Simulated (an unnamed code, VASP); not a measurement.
**One calculation of TaRh3, two programs**

```
Ta Rh
1.0
     3.86000    0.00000    0.00000
     0.00000    3.86000    0.00000
     0.00000    0.00000    3.86000
Ta Rh
1 3
Direct
  0.00000 0.00000 0.00000
  0.00000 0.50000 0.50000
  0.50000 0.00000 0.50000
  0.50000 0.50000 0.00000
```

Alike in both runs: task single point; functional PBE; k mesh 9 × 9 × 9; occupations fermi-dirac, width 0.05 eV; no spin polarisation.

|  | VASP | unnamed code |
| --- | --- | --- |
| version | VASP 6.6.1 | unnamed code |
| potentials or method | VASP PAW PBE potentials, release 64 (Ta_pv, Rh_pv), cutoff 520 eV | all-electron LAPW, scalar-relativistic |

VASP gave:

| Item | Value |
| --- | --- |
| pressure (GPa) | 7.1 |

What did the unnamed code give for the same quantities?

Pressure (GPa): 7.0.

The unnamed code ran all-electron here, so the differences hold the error of VASP's frozen core and of both bases.

The runs have no spin-orbit coupling, so splittings on Ta are missing.
